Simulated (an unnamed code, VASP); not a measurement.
# SiO2 in two plane-wave programs, part 2 of 3

Wanted: the spread between two codes on one cell, functional and k mesh. The cell is taken from a series of runs on this material, whose earlier steps may have relaxed, scaled, displaced or heated it; both programs get it as it stands.

VASP 6.6.1 and the unnamed code.

So far: Set-up; VASP: zone-centre phonons, PBEsol.

**2. VASP: zone-centre phonons, PBEsol (continued)**

Level of this step: PBEsol; plane waves and PAW (Si, O) (VASP).

Parts of OUTCAR (step 2):

```text
ion  position               nearest neighbor table
   1  0.715  0.285  0.500-   7 1.62   8 1.62   6 1.63   5 1.63   2 2.97   3 2.97   3 3.09   2 3.09

  LATTYP: Found a trigonal (rhomboedric) cell.
 ALAT       =     5.3087388748
 COS(alpha) =    -0.1343802197

 Subroutine GETGRP returns: Found  6 space group operations
 (whereof  6 operations were pure point group operations)

The static configuration has the point symmetry D_3 .

 Found     32 irreducible k-points:

   k-points           NKPTS =     32   k-points in BZ     NKDIM =     32   number of bands    NBANDS=     33

   dimension x,y,z NGX =    42 NGY =   42 NGZ =   42
   dimension x,y,z NGXF=    84 NGYF=   84 NGZF=   84

   ENCUT  =  600.0 eV  44.10 Ry    6.64 a.u.  10.60 10.60 10.60*2*pi/ulx,y,z

   NELECT =      48.0000    total number of electrons

 k-points in reciprocal lattice and weights: Automatic mesh
   0.00000000  0.00000000  0.00000000       0.005
   0.16666667  0.00000000  0.00000000       0.028
   0.33333333  0.00000000  0.00000000       0.028
   0.50000000  0.00000000  0.00000000       0.014
   0.16666667  0.16666667  0.00000000       0.028
   0.33333333  0.16666667 -0.00000000       0.056
   0.50000000  0.16666667  0.00000000       0.056
  -0.33333333  0.16666667  0.00000000       0.056
  -0.16666667  0.16666667  0.00000000       0.028
[...]
-0.33333333  0.50000000  0.33333333       0.028
   0.50000000  0.50000000  0.50000000       0.005

 average (electrostatic) potential at core
       1 -88.1780       2 -88.1780       3 -88.1780       4 -74.2264       5 -74.2264
       6 -74.2264       7 -74.3106       8 -74.3106       9 -74.3106

  Total        0.2218391      0.2218391      0.2131954      0.0000000     -0.0000000     -0.0000000
  in kB        2.4489852      2.4489852      2.3535633      0.0000000     -0.0000000     -0.0000000
  external PRESSURE =       2.4171779 kB  Pullay stress =       0.0000000 kB

  energy-cutoff  :      600.00
  volume of cell :      145.13
      direct lattice vectors                 reciprocal lattice vectors
     3.998118745  2.308314933  2.620961105     0.125058817  0.072202742  0.127179809
    -3.998118745  2.308314933  2.620961105    -0.125058817  0.072202742  0.127179809
     0.000000000 -4.616629867  2.620961105     0.000000000 -0.144405483  0.127179809

[...]
1.717615 -0.000000  3.931442    -0.000001    0.124484   -0.262716
     -0.858807  1.487498  3.931442     0.108787   -0.063940    0.131359
     -0.858807 -1.487498  3.931442    -0.108786   -0.063941    0.131357
     -1.527449 -0.000000  3.931442    -0.000000   -0.285201    0.004548
      0.763725 -1.322810  3.931442    -0.107817   -0.098459   -0.002274
      0.763725  1.322810  3.931442     0.107814   -0.098457   -0.002274
     -1.333791 -2.306436  2.620961     0.165958    0.066370    0.298902
      2.664328 -0.001879  2.620961    -0.165955    0.066368    0.298896
     -1.330536  2.308315  2.620961    -0.000000    0.353815   -0.597798

   2 f  =   34.231648 THz   215.083789 2PiTHz 1141.844876 cm-1   141.570658 meV
             X         Y         Z           dx          dy          dz
      1.717615 -0.000000  3.931442    -0.126748   -0.000001    0.000002
     -0.858807  1.487498  3.931442     0.061675    0.108787    0.227518
     -0.858807 -1.487498  3.931442     0.061676   -0.108786   -0.227520
     -1.527449 -0.000000  3.931442    -0.036210    0.000002   -0.000000
      0.763725 -1.322810  3.931442    -0.222952   -0.107815   -0.003939
      0.763725  1.322810  3.931442    -0.222954    0.107817    0.003939
     -1.333791 -2.306436  2.620961     0.257999    0.165956    0.517706
      2.664328 -0.001879  2.620961     0.258001   -0.165957   -0.517710
     -1.330536  2.308315  2.620961    -0.029446   -0.000002    0.000004

   3 f  =   32.211416 THz   202.390298 2PiTHz 1074.457196 cm-1   133.215654 meV
             X         Y         Z           dx          dy          dz
      1.717615 -0.000000  3.931442     0.000000    0.020847   -0.286878
     -0.858807  1.487498  3.931442    -0.018054   -0.010423   -0.286878
     -0.858807 -1.487498  3.931442     0.018054   -0.010423   -0.286878
     -1.527449 -0.000000  3.931442     0.000000    0.051508   -0.028694
      0.763725 -1.322810  3.931442    -0.044607   -0.025754   -0.028694
      0.763725  1.322810  3.931442     0.044607   -0.025754   -0.028694
     -1.333791 -2.306436  2.620961     0.245177    0.141553    0.408625
      2.664328 -0.001879  2.620961    -0.245177    0.141553    0.408625
     -1.330536  2.308315  2.620961     0.000000   -0.283106    0.408625

   4 f  =   30.845429 THz   193.807544 2PiTHz 1028.892751 cm-1   127.566386 meV
             X         Y         Z           dx          dy          dz
      1.717615 -0.000000  3.931442     0.354160    0.000000    0.000000
     -0.858807  1.487498  3.931442     0.242307   -0.064578   -0.016914
     -0.858807 -1.487498  3.931442     0.242307    0.064579    0.016914
     -1.527449 -0.000000  3.931442     0.008645   -0.000002   -0.000000
      0.763725 -1.322810  3.931442    -0.496443   -0.291613    0.012869
      0.763725  1.322810  3.931442    -0.496442    0.291612   -0.012869
     -1.333791 -2.306436  2.620961    -0.073515   -0.053927   -0.184146
      2.664328 -0.001879  2.620961    -0.073515    0.053927    0.184145
     -1.330536  2.308315  2.620961     0.019889   -0.000000    0.000000

   5 f  =   30.845429 THz   193.807544 2PiTHz 1028.892751 cm-1   127.566386 meV
             X         Y         Z           dx          dy          dz
      1.717615 -0.000000  3.931442    -0.000001    0.205023    0.019530
     -0.858807  1.487498  3.931442    -0.064579    0.316876   -0.009765
     -0.858807 -1.487498  3.931442     0.064578    0.316876   -0.009765
     -1.527449 -0.000000  3.931442    -0.000000   -0.664805   -0.014860
      0.763725 -1.322810  3.931442    -0.291612   -0.159717    0.007430
      0.763725  1.322810  3.931442     0.291614   -0.159718    0.007430
     -1.333791 -2.306436  2.620961    -0.053927   -0.011246   -0.106316
      2.664328 -0.001879  2.620961     0.053927   -0.011246   -0.106317
     -1.330536  2.308315  2.620961    -0.000000   -0.104650    0.212633

   6 f  =   30.429073 THz   191.191506 2PiTHz 1015.004629 cm-1   125.844479 meV
             X         Y         Z           dx          dy          dz
      1.717615 -0.000000  3.931442    -0.000000    0.281814    0.032400
     -0.858807  1.487498  3.931442    -0.244058   -0.140907    0.032400
     -0.858807 -1.487498  3.931442     0.244058   -0.140907    0.032400
     -1.527449 -0.000000  3.931442    -0.000000    0.500569    0.003405
      0.763725 -1.322810  3.931442    -0.433506   -0.250285    0.003405
      0.763725  1.322810  3.931442     0.433506   -0.250285    0.003405
     -1.333791 -2.306436  2.620961    -0.010236   -0.005910   -0.046300
      2.664328 -0.001879  2.620961     0.010236   -0.005910   -0.046300
     -1.330536  2.308315  2.620961     0.000000    0.011820   -0.046300

   7 f  =   24.493224 THz   153.895463 2PiTHz  817.006000 cm-1   101.295788 meV
             X         Y         Z           dx          dy          dz
      1.717615 -0.000000  3.931442    -0.537129   -0.000000   -0.000000
     -0.858807  1.487498  3.931442     0.268564   -0.465167    0.000000
     -0.858807 -1.487498  3.931442     0.268564    0.465167   -0.000000
     -1.527449 -0.000000  3.931442     0.127976   -0.000000    0.000000
      0.763725 -1.322810  3.931442    -0.063988    0.110830    0.000000
      0.763725  1.322810  3.931442    -0.063988   -0.110830   -0.000000
     -1.333791 -2.306436  2.620961     0.084333   -0.146069   -0.000000
      2.664328 -0.001879  2.620961     0.084333    0.146069    0.000000
     -1.330536  2.308315  2.620961    -0.168666    0.000000    0.000000

   8 f  =   23.920896 THz   150.299424 2PiTHz  797.915211 cm-1    98.928833 meV
             X         Y         Z           dx          dy          dz
      1.717615 -0.000000  3.931442     0.345364   -0.000000   -0.000000
     -0.858807  1.487498  3.931442    -0.309017   -0.377807    0.333254
     -0.858807 -1.487498  3.931442    -0.309016    0.377807   -0.333254
     -1.527449 -0.000000  3.931442     0.334308    0.000000   -0.000000
      0.763725 -1.322810  3.931442     0.085251   -0.143793    0.037844
      0.763725  1.322810  3.931442     0.085251    0.143793   -0.037844
     -1.333791 -2.306436  2.620961    -0.037591    0.017754    0.041870
      2.664328 -0.001879  2.620961    -0.037591   -0.017754   -0.041870
     -1.330536  2.308315  2.620961    -0.068342   -0.000000   -0.000000

   9 f  =   23.920896 THz   150.299424 2PiTHz  797.915211 cm-1    98.928833 meV
             X         Y         Z           dx          dy          dz
      1.717615 -0.000000  3.931442     0.000000    0.527144    0.384809
     -0.858807  1.487498  3.931442     0.377807   -0.127238   -0.192404
     -0.858807 -1.487498  3.931442    -0.377807   -0.127237   -0.192404
     -1.527449 -0.000000  3.931442     0.000000   -0.002232    0.043698
      0.763725 -1.322810  3.931442     0.143793   -0.251289   -0.021849
      0.763725  1.322810  3.931442    -0.143793   -0.251289   -0.021849
     -1.333791 -2.306436  2.620961    -0.017754    0.058092   -0.024173
      2.664328 -0.001879  2.620961     0.017754    0.058092   -0.024173
     -1.330536  2.308315  2.620961    -0.000000    0.027341    0.048347

  10 f  =   20.985224 THz   131.854050 2PiTHz  699.991718 cm-1    86.787873 meV
             X         Y         Z           dx          dy          dz
      1.717615 -0.000000  3.931442    -0.000009    0.323893   -0.531420
     -0.858807  1.487498  3.931442     0.092767    0.163172    0.265674
     -0.858807 -1.487498  3.931442    -0.092809    0.163186    0.265746
     -1.527449 -0.000000  3.931442     0.000022    0.194639   -0.037008
      0.763725 -1.322810  3.931442     0.206585   -0.163203    0.018502
      0.763725  1.322810  3.931442    -0.206597   -0.163171    0.018507
    [... 205 further lines ...]
      2.664328 -0.001879  2.620961     0.001803   -0.001041   -0.296585
     -1.330536  2.308315  2.620961     0.000000    0.002082   -0.296585

 MACROSCOPIC STATIC DIELECTRIC TENSOR IONIC CONTRIBUTION
 ------------------------------------------------------
           1.357564     0.000000    -0.000000
           0.000000     1.357564    -0.000000
          -0.000000    -0.000000     1.655259
 ------------------------------------------------------

 ELASTIC MODULI CONTR FROM IONIC RELAXATION (kBar)
 Direction    XX          YY          ZZ          XY          YZ          ZX
 --------------------------------------------------------------------------------
 XX       -2196.5835   -415.0291    -71.3529      0.0000    185.2939     -0.0000
 YY        -415.0291  -2196.5835    -71.3529     -0.0000   -185.2939      0.0000
 ZZ         -71.3529    -71.3529   -986.2453     -0.0000      0.0000      0.0000
 XY           0.0000     -0.0000     -0.0000   -890.8097     -0.0000    189.5996
 YZ         185.2939   -185.2939      0.0000     -0.0000   -522.1909     -0.0000
 ZX          -0.0000      0.0000      0.0000    189.5996     -0.0000   -527.7106
 --------------------------------------------------------------------------------

 PIEZOELECTRIC TENSOR IONIC CONTR  for field in x, y, z        (C/m^2)
          XX          YY          ZZ          XY          YZ          ZX
  --------------------------------------------------------------------------------
  x     0.24982    -0.24982    -0.00000    -0.00000    -0.01484     0.00000
  y     0.00000    -0.00000    -0.00000    -0.24982     0.00000     0.01307
  z     0.00000    -0.00000    -0.00000     0.00187     0.00000    -0.00000
```

(Part 2 of 3 ends here.)

[Lines on the potential files, build, host, timing and source positions are cut from VASP's logs without a mark.]

[Logs are printed without paths, hosts, clocks, repeated set-up lines and the standing remarks that a program may print on its own settings, such as how far it seeks lower states.]

[Hosts, paths, dates, database ids (printed as entryN), source tags and the programs' standing remarks are cut or masked in the printed files.]

[VASP runs that did not converge can be left out without a line of their own.]
